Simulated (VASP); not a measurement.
# HfZrCN: equation of state with PBEsol

HfZrCN:

```
CELL_PARAMETERS angstrom
1.63761 0.94547 5.36163
-1.63761 0.94547 5.36163
0.00000 -1.89095 5.36163
ATOMIC_POSITIONS crystal
Hf 0.00096 0.00096 0.00096
Zr 0.49870 0.49870 0.49870
N 0.25240 0.25240 0.25240
C 0.74794 0.74794 0.74794
```

The cell comes from a database or a generator and needn't be the stable form of this composition.

```yaml
Program: VASP 6.6.1
Task: equation of state
Functional: PBEsol
Potentials_or_basis: VASP PAW PBE potentials, release 64 (Hf_pv, Zr_sv, N, C)
Cutoff: 520 eV
k_mesh: 9 × 9 × 9
Occupations: fermi-dirac, width 0.05 eV
Spin: no spin polarisation
Ladder: free
Further_INCAR_settings: ALGO = Normal; EDIFF = 1e-07; NBANDS = 24
```

- Equilibrium volume: 12.05 Å³/atom
- Bulk modulus at fixed shape and positions: 263 GPa
- Pressure derivative of the bulk modulus: 4.2

Energy against volume, from the lowest point:
| volume (Å³/atom) | energy (meV/atom) |
| --- | --- |
| 11.705 | 8.04 |
| 11.954 | 0.00 |
| 12.203 | 0.77 |
| 12.452 | 9.46 |
| 12.701 | 25.26 |
| 12.950 | 47.46 |
| 13.199 | 75.39 |

All runs of the series together: 12 min on 1 thread of Intel(R) Xeon(R) 6975P-C (Granite Rapids) (shared host).

Caveat: the cell was scaled at fixed shape and fractional positions, which overstates the stiffness of a crystal with free parameters, most of all of layers and chains; the PAW data sets were made with another functional, which shifts forces and pressure a little. The run has no spin-orbit coupling, so splittings on Hf are missing.
